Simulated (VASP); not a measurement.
# InCl (Cmcm) in VASP: single point with PBE+D3(BJ)

Aim: the single point of InCl with PBE+D3(BJ).

Everything below comes from runs of VASP 6.6.1. Logs are shortened: lines on timing, memory, paths and dates and some standing lists are left out, and cuts for length are marked.

## (1) The crystal as given

The structure is orthorhombic, space group Cmcm (No. 63). The conventional cell has a = 4.327 Å, b = 12.215 Å, c = 4.434 Å, α = 90.00°, β = 90.00°, γ = 90.00°. In (site symmetry m2m) has 5 Cl at 2.82 to 3.16 Å as nearest neighbours. Around Cl (site symmetry m2m) lie 5 In at 2.82 to 3.16 Å.

The cell comes from a database or a generator and needn't be the stable form of this composition.

## (2) Single point, PBE+D3(BJ)

Input file INCAR:

```
SYSTEM = InCl
PREC = Accurate ; ENCUT = 520
EDIFF = 1E-6 ; ISMEAR = 0
SIGMA = 0.1 ; LREAL = .False.
LASPH = .True. ; NELM = 100
ALGO = Normal ; ISIF = 2
LWAVE = .False. ; LCHARG = .True.
GGA = PE ; IVDW = 12
LELF = .True. ; LVHAR = .True.
NBANDS = 28
```

Input file KPOINTS:

```
regular mesh
0
Gamma
  4 4 4
  0 0 0
```

Input file POSCAR:

```
InCl
1.0
    2.1634359869     -6.1076366535      0.0000000000
    2.1634359869      6.1076366535      0.0000000000
    0.0000000000      0.0000000000      4.4336964700
In Cl
2 2
Direct
    0.3903012600      0.6096987400      0.7500000000
    0.6096987400      0.3903012600      0.2500000000
    0.8404269000      0.1595731000      0.2500000000
    0.1595731000      0.8404269000      0.7500000000
```

Potentials or basis: VASP PAW PBE potentials, release 64 (In_d, Cl).

Launch:

```console
$ cat potpaw_PBE.64/In_d/POTCAR potpaw_PBE.64/Cl/POTCAR > POTCAR
$ mpirun -np 1 vasp_std > vasp.out
```

OUTCAR:

```text
SYSTEM = InCl
   PREC = Accurate
   ENCUT = 520
   EDIFF = 1E-6
   ISMEAR = 0
   LREAL = .False.
   LASPH = .True.
   NELM = 100
   ISIF = 2
   GGA = PE
   IVDW = 12
 IVDW          = 12

 ion  position               nearest neighbor table
   1  0.390  0.610  0.750-   4 2.82   3 3.16   3 3.16   3 3.16   3 3.16   2 3.48   2 3.48
   2  0.610  0.390  0.250-   3 2.82   4 3.16   4 3.16   4 3.16   4 3.16   1 3.48   1 3.48
   3  0.840  0.160  0.250-   2 2.82   1 3.16   1 3.16   1 3.16   1 3.16
   4  0.160  0.840  0.750-   1 2.82   2 3.16   2 3.16   2 3.16   2 3.16

  LATTYP: Found a base centered orthorhombic cell.
 ALAT       =     4.3268719738
 B/A-ratio  =     2.8231187289
 C/A-ratio  =     1.0246886196

  Lattice vectors:

 A1 = (   2.1634359869,  -6.1076366535,   0.0000000000)
 A2 = (   2.1634359869,   6.1076366535,   0.0000000000)
 A3 = (   0.0000000000,   0.0000000000,   4.4336964700)

Analysis of symmetry for initial positions (statically):
=====================================================================
 Subroutine PRICEL returns:
 Original cell was already a primitive cell.

 Routine SETGRP: Setting up the symmetry group for a
 base centered orthorhombic supercell.

 Subroutine GETGRP returns: Found  8 space group operations
 (whereof  4 operations were pure point group operations)
 out of a pool of  8 trial point group operations.

The static configuration has the point symmetry C_2h.
 The point group associated with its full space group is D_2h.

Analysis of symmetry for dynamics (positions and initial velocities):
=====================================================================
 Subroutine PRICEL returns:
 Original cell was already a primitive cell.

 Routine SETGRP: Setting up the symmetry group for a
 base centered orthorhombic supercell.

 Subroutine GETGRP returns: Found  8 space group operations
 (whereof  4 operations were pure point group operations)
 out of a pool of  8 trial point group operations.

The dynamic configuration has the point symmetry C_2h.
 The point group associated with its full space group is D_2h.

 Subroutine INISYM returns: Found  8 space group operations
 (whereof  4 operations are pure point group operations),
 and found     1 'primitive' translations

----------------------------------------------------------------------------------------

                                     Primitive cell

  volume of cell :     117.1691

  direct lattice vectors                    reciprocal lattice vectors
     2.163435987 -6.107636654  0.000000000     0.231113841 -0.081864726  0.000000000
     2.163435987  6.107636654  0.000000000     0.231113841  0.081864726  0.000000000
     0.000000000  0.000000000  4.433696470     0.000000000  0.000000000  0.225545435

  length of vectors
     6.479481519  6.479481519  4.433696470     0.245184503  0.245184503  0.225545435

  position of ions in fractional coordinates (direct lattice)
     0.390301260  0.609698740  0.750000000
     0.609698740  0.390301260  0.250000000
     0.840426900  0.159573100  0.250000000
     0.159573100  0.840426900  0.750000000

  ion indices of the primitive-cell ions
   primitive index   ion index
                 1           1
                 2           2
                 3           3
                 4           4

----------------------------------------------------------------------------------------

 KPOINTS: regular mesh

Automatic generation of k-mesh.
 Grid dimensions read from file:
 generate k-points for:    4    4    4

 Generating k-lattice:

  Cartesian coordinates                     Fractional coordinates (reciprocal lattice)
     0.057778460 -0.020466181  0.000000000     0.250000000 -0.000000000  0.000000000
     0.057778460  0.020466181  0.000000000    -0.000000000  0.250000000  0.000000000
     0.000000000  0.000000000  0.056386359     0.000000000  0.000000000  0.250000000

  Length of vectors
     0.061296126  0.061296126  0.056386359

  Shift w.r.t. Gamma in fractional coordinates (k-lattice)
     0.000000000  0.000000000  0.000000000

 Subroutine IBZKPT returns following result:
 ===========================================

 Found     21 irreducible k-points:

 Following reciprocal coordinates:
            Coordinates               Weight
  0.000000  0.000000  0.000000      1.000000
  0.250000  0.000000  0.000000      4.000000
  0.500000  0.000000  0.000000      2.000000
  0.250000  0.250000  0.000000      2.000000
  0.500000  0.250000  0.000000      4.000000
 -0.250000  0.250000  0.000000      2.000000
[... 13 lines left out ...]
 -0.250000  0.250000  0.500000      2.000000
  0.500000  0.500000  0.500000      1.000000
   k-points           NKPTS =     21   k-points in BZ     NKDIM =     21   number of bands    NBANDS=     28
   number of dos      NEDOS =    301   number of ions     NIONS =      4
   total plane-waves  NPLWV =  82944
   dimension x,y,z NGX =    48 NGY =   48 NGZ =   36
   dimension x,y,z NGXF=    96 NGYF=   96 NGZF=   72
   ions per type =               2   2
   NGX,Y,Z   is equivalent  to a cutoff of  12.32, 12.32, 13.50 a.u.
   NGXF,Y,Z  is equivalent  to a cutoff of  24.63, 24.63, 27.00 a.u.
 SYSTEM =  InCl
   PREC   = accura    normal or accurate (medium, high low for compatibility)
   ISTART =      0    job   : 0-new  1-cont  2-samecut
   ICHARG =      2    charge: 1-file 2-atom 10-const
   ISPIN  =      1    spin polarized calculation?
   LNONCOLLINEAR =      F non collinear calculations
   LSORBIT =      F    spin-orbit coupling
   LASPH  =      T    aspherical Exc in radial PAW
   ENCUT  =  520.0 eV  38.22 Ry    6.18 a.u.  12.05 12.05  8.24*2*pi/ulx,y,z
   NELM   =    100;   NELMIN=  2; NELMDL= -5     # of ELM steps
   EDIFF  = 0.1E-05   stopping-criterion for ELM
   LREAL  =      F    real-space projection
   EDIFFG = 0.1E-04   stopping-criterion for IOM
   NSW    =      0    number of steps for IOM
   IBRION =     -1    ionic relax: 0-MD 1-quasi-New 2-CG
   NFREE  =      0    steps in history (QN), initial steepest desc. (CG)
   ISIF   =      2    stress and relaxation
   ISYM   =      2    0-nonsym 1-usesym 2-fastsym
   POTIM  = 0.5000    time-step for ionic-motion
   TEBEG  =    0.0;   TEEND  =   0.0 temperature during run
   PSTRESS=    0.0 pullay stress
   NELECT =      40.0000    total number of electrons
   NUPDOWN=      -1.0000    fix difference up-down
   EMIN   =  10.00;   EMAX   =-10.00  energy-range for DOS
   EFERMI =   0.00;   METHOD = LEGACY
   ISMEAR =     0;   SIGMA  =   0.10  broadening in eV -4-tet -1-fermi 0-gaus
   EFERMI_NEDOS =   21; number of points for ismear=-14 and -15
   IALGO  =     38    algorithm
   IMIX   =      4    mixing-type and parameters
     AMIX     =   0.40;   BMIX     =  1.00
     AMIX_MAG =   1.60;   BMIX_MAG =  1.00
  volume/ion in A,a.u.               =      29.29       197.67
  Fermi-wavevector in a.u.,A,eV,Ry     =   1.144170  2.162167 17.811716  1.309124
  Thomas-Fermi vector in A             =   2.280863
   LORBIT       =      0    0 simple, 1 ext, 2 COOP (PROOUT), +10 PAW based schemes
   GGA     = PE    functional components
   LHFCALC =     F    Hartree Fock is set to
   AEXX    =    0.0000 exact exchange contribution
   IVDW    =    12    specifies the selected vdW correction
   LEPSILON=     F    determine dielectric tensor
   LRPA    =     F    only Hartree local field effects (RPA)
 non-spin polarized calculation
 Gauss-broadening in eV      SIGMA  =   0.10
  energy-cutoff  :      520.00
  volume of cell :      117.17
 maximum number of plane-waves:      3188
   NGX = 25   NGY = 25   NGZ = 17

 number of electron      39.9999996 magnetization

 Free energy of the ion-electron system (eV)
  ---------------------------------------------------
  ext. energy  EPLUGINS =         0.00000000
  ---------------------------------------------------
  free energy    TOTEN  =       -12.10104589 eV

  energy without entropy =      -12.10104589  energy(sigma->0) =      -12.10104589

 E-fermi :   4.0316     XC(G=0):  -8.6801

 val. band max:        3.6032175642   @ k =   0.2500   0.2500   0.0000
 cond. band min:       5.0158397940   @ k =   0.2500   0.2500   0.0000
 fundamental gap:      1.4126222299
 Fermi energy:         4.0316385935

 k-point     1 :       0.0000    0.0000    0.0000
  band No.  band energies     occupation
      1     -11.7003      2.00000
      2     -11.4644      2.00000
      3     -10.4009      2.00000
      4     -10.3919      2.00000
      5     -10.3607      2.00000
      6     -10.3447      2.00000
[... 20 lines left out ...]
     27      10.3638      0.00000
     28      10.4069      0.00000

 k-point     2 :       0.2500    0.0000    0.0000
  band No.  band energies     occupation
      1     -11.6128      2.00000
      2     -11.4459      2.00000
      3     -10.3973      2.00000
      4     -10.3765      2.00000
      5     -10.3551      2.00000
      6     -10.3547      2.00000
[... 20 lines left out ...]
     27      11.0394      0.00000
     28      11.5305      0.00000

 k-point     3 :       0.5000    0.0000    0.0000
  band No.  band energies     occupation
      1     -11.4837      2.00000
      2     -11.4633      2.00000
      3     -10.3934      2.00000
      4     -10.3652      2.00000
      5     -10.3617      2.00000
      6     -10.3578      2.00000
[... 20 lines left out ...]
     27      10.7859      0.00000
     28      11.8777      0.00000

 k-point     4 :       0.2500    0.2500    0.0000
  band No.  band energies     occupation
      1     -11.4844      2.00000
      2     -11.4627      2.00000
      3     -10.3940      2.00000
      4     -10.3637      2.00000
      5     -10.3611      2.00000
      6     -10.3575      2.00000
[... 485 lines left out ...]
     27      10.9758      0.00000
     28      10.9758      0.00000

 k-point    20 :      -0.2500    0.2500    0.5000
  band No.  band energies     occupation
      1     -11.4840      2.00000
      2     -11.4840      2.00000
      3     -10.3770      2.00000
      4     -10.3770      2.00000
      5     -10.3591      2.00000
      6     -10.3591      2.00000
[... 20 lines left out ...]
     27      12.5826      0.00000
     28      12.5826      0.00000

 k-point    21 :       0.5000    0.5000    0.5000
  band No.  band energies     occupation
      1     -11.4739      2.00000
      2     -11.4739      2.00000
      3     -10.3648      2.00000
      4     -10.3648      2.00000
      5     -10.3543      2.00000
      6     -10.3543      2.00000
[... 20 lines left out ...]
     27      12.0571      0.00000
     28      12.0571      0.00000

------------------------ aborting loop because EDIFF is reached ----------------------------------------

 Edisp (eV)   -0.90856

 E8    (eV) :    -0.3990

  FORCE on cell =-STRESS in cart. coord.  units (eV):
  Direction    XX          YY          ZZ          XY          YZ          ZX
  --------------------------------------------------------------------------------------
  -------------------------------------------------------------------------------------
  Total      -0.26108     0.10688    -0.21346     0.00000    -0.00000     0.00000
  in kB      -3.57003     1.46143    -2.91881     0.00000    -0.00000     0.00000
  external pressure =       -1.68 kB  Pullay stress =        0.00 kB

 VOLUME and BASIS-vectors are now :
 -----------------------------------------------------------------------------
  energy-cutoff  :      520.00
  volume of cell :      117.17
      direct lattice vectors                 reciprocal lattice vectors
     2.163435987 -6.107636654  0.000000000     0.231113841 -0.081864726  0.000000000
     2.163435987  6.107636654  0.000000000     0.231113841  0.081864726  0.000000000
     0.000000000  0.000000000  4.433696470     0.000000000  0.000000000  0.225545435

 POSITION                                       TOTAL-FORCE (eV/Angst)
 -----------------------------------------------------------------------------------
      2.16344      1.34000      3.32527         0.000000     -0.014334      0.000000
      2.16344     -1.34000      1.10842         0.000000      0.014334     -0.000000
      2.16344     -4.15841      1.10842         0.000000     -0.121181     -0.000000
      2.16344      4.15841      3.32527         0.000000      0.121181     -0.000000
 -----------------------------------------------------------------------------------
    total drift:                                0.000000     -0.000000      0.000000

  FREE ENERGIE OF THE ION-ELECTRON SYSTEM (eV)
  ---------------------------------------------------
  free  energy   TOTEN  =       -13.0096028446 eV

  energy  without entropy=      -13.0096028446  energy(sigma->0) =      -13.00960284
```

Run time: 59 s. Hardware: 1 thread of Intel Xeon Platinum 8488C (Sapphire Rapids), shared host; peak memory 0.3 GiB.

What came out:

```yaml
Free_energy: -13.0096 eV
Pressure: -0.2 GPa
Largest_force: 0.121 eV/Å
Band_gap_on_the_k_mesh: 1.41 eV, direct
Dispersion_energy_per_atom: -0.227 eV
```

Forces in eV/Å, atoms in the order of the input:
```
In   0.000 -0.014  0.000
In   0.000  0.014  0.000
Cl   0.000 -0.121  0.000
Cl   0.000  0.121  0.000
```

Caveat: spin-orbit coupling is left out, which moves the levels of the heavy elements. Expect the measured gap to be larger: semilocal functionals such as PBE lack the derivative discontinuity.
